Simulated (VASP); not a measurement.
Ca3P2, 5 atoms in the cell. Symmetry: Pm-3m, No. 221, cubic system. Conventional cell: a = 5.310 Å, b = 5.310 Å, c = 5.310 Å, α = 90.00°, β = 90.00°, γ = 90.00°. Ca (site symmetry 4/mmm) has 2 P at 2.65 Å as nearest neighbours. Around P (site symmetry m-3m) lie 12 Ca at 3.75 Å. Around P (site symmetry m-3m) lie 6 Ca at 2.65 Å. The cell comes from a database or a generator and needn't be the stable form of this composition.

* Program: VASP 6.6.1
* Task: single point
* Functional: PBE
* Potentials or basis: VASP PAW PBE potentials, release 64 (Ca_sv, P)
* Cutoff: 520 eV
* k mesh: 4 × 4 × 4
* Occupations: gaussian, width 0.1 eV
* Spin: no spin polarisation
* Dipole correction: no
* Further INCAR settings: ALGO = Fast; EDIFF = 1e-06; NBANDS = 28

Potentials or basis: VASP PAW PBE potentials, release 64 (Ca_sv, P).

The run is started by

```console
$ cat potpaw_PBE.64/Ca_sv/POTCAR potpaw_PBE.64/P/POTCAR > POTCAR
$ mpirun -np 1 vasp_std > vasp.out
```

Hardware: 1 thread of Intel(R) Xeon(R) 6975P-C (Granite Rapids) (shared host).

**Question.** Estimate the wall time of this run.

**Answer.** Wall time 31 s on 1 thread of Intel(R) Xeon(R) 6975P-C (Granite Rapids), with other jobs on the host, peak memory 0.24 GiB. Counts: scf iterations 21, k points 10.
